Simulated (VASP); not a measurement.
FeB2 under changes of volume

One of the cells (7.047 Å³/atom); the others are scaled copies at fixed shape and fractional positions:

```xyz
3
Lattice="3.0327 0.0000 0.0000 -1.5164 2.6264 0.0000 0.0000 0.0000 2.6541" Properties=species:S:1:pos:R:3 pbc="T T T"
Fe    0.0000    0.0000    0.0000
B     1.5164    0.8755    1.3271
B     0.0000    1.7509    1.3271
```

- Program: VASP 6.6.1
- Functional: PBEsol
- Potentials or basis: VASP PAW PBE potentials, release 64 (Fe, B)
- Cutoff: 520 eV
- k mesh: 8 × 8 × 8
- Occupations: fermi-dirac, width 0.05 eV
- Spin: collinear spin, ferromagnetic start
- Starting moments: [3.0, 0.0, 0.0] μB

| volume (Å³/atom) | energy over the lowest point (meV/atom) | pressure (GPa) | moment (μB per cell) |
| --- | --- | --- | --- |
| 6.765 | 12.87 | 14.7 | 0.55 |
| 6.906 | 3.28 | 7.1 | 0.58 |
| 7.047 | 0.00 | 0.4 | 0.61 |
| 7.188 | ? | ? | ? |
| 7.329 | 9.96 | -11.3 | 0.65 |

Q: What does the run at 7.188 Å³/atom give?

A: Energy over the lowest point 2.40 meV/atom; pressure -5.8 GPa; moment 0.63 μB per cell.

Worked out: A Birch-Murnaghan fit of order 2 (a polynomial in V^(-2/3)) to the other rows has its minimum at 7.06 Å³/atom with B0 = V·E''(V) = 322 GPa at fixed shape and positions, which overstates the stiffness. It gives 2.40 meV/atom at 7.188 Å³/atom, against the run's 2.40, and -dE/dV = -5.8 GPa, against -5.8. A straight line through the other rows of the moment, of slope 0.176 μB per Å³/atom, gives 0.63 μB, against the run's 0.63.

Energies are extrapolated to zero smearing.

Caveats: the PAW data sets were made with another functional, which shifts forces and pressure a little; a cell with one magnetic atom can't hold antiferromagnetic order, which such compounds often take.

Timing: 5 timed runs behind this (PBEsol equation of state; inputs of 3 atoms) took 17 to 19 s of wall time each (median 18 s), on one MPI rank of Intel Xeon Platinum 8488C (Sapphire Rapids). Launch command: `mpirun -np 1 vasp_std > vasp.out`. The hosts were shared with other jobs, which can slow a run.
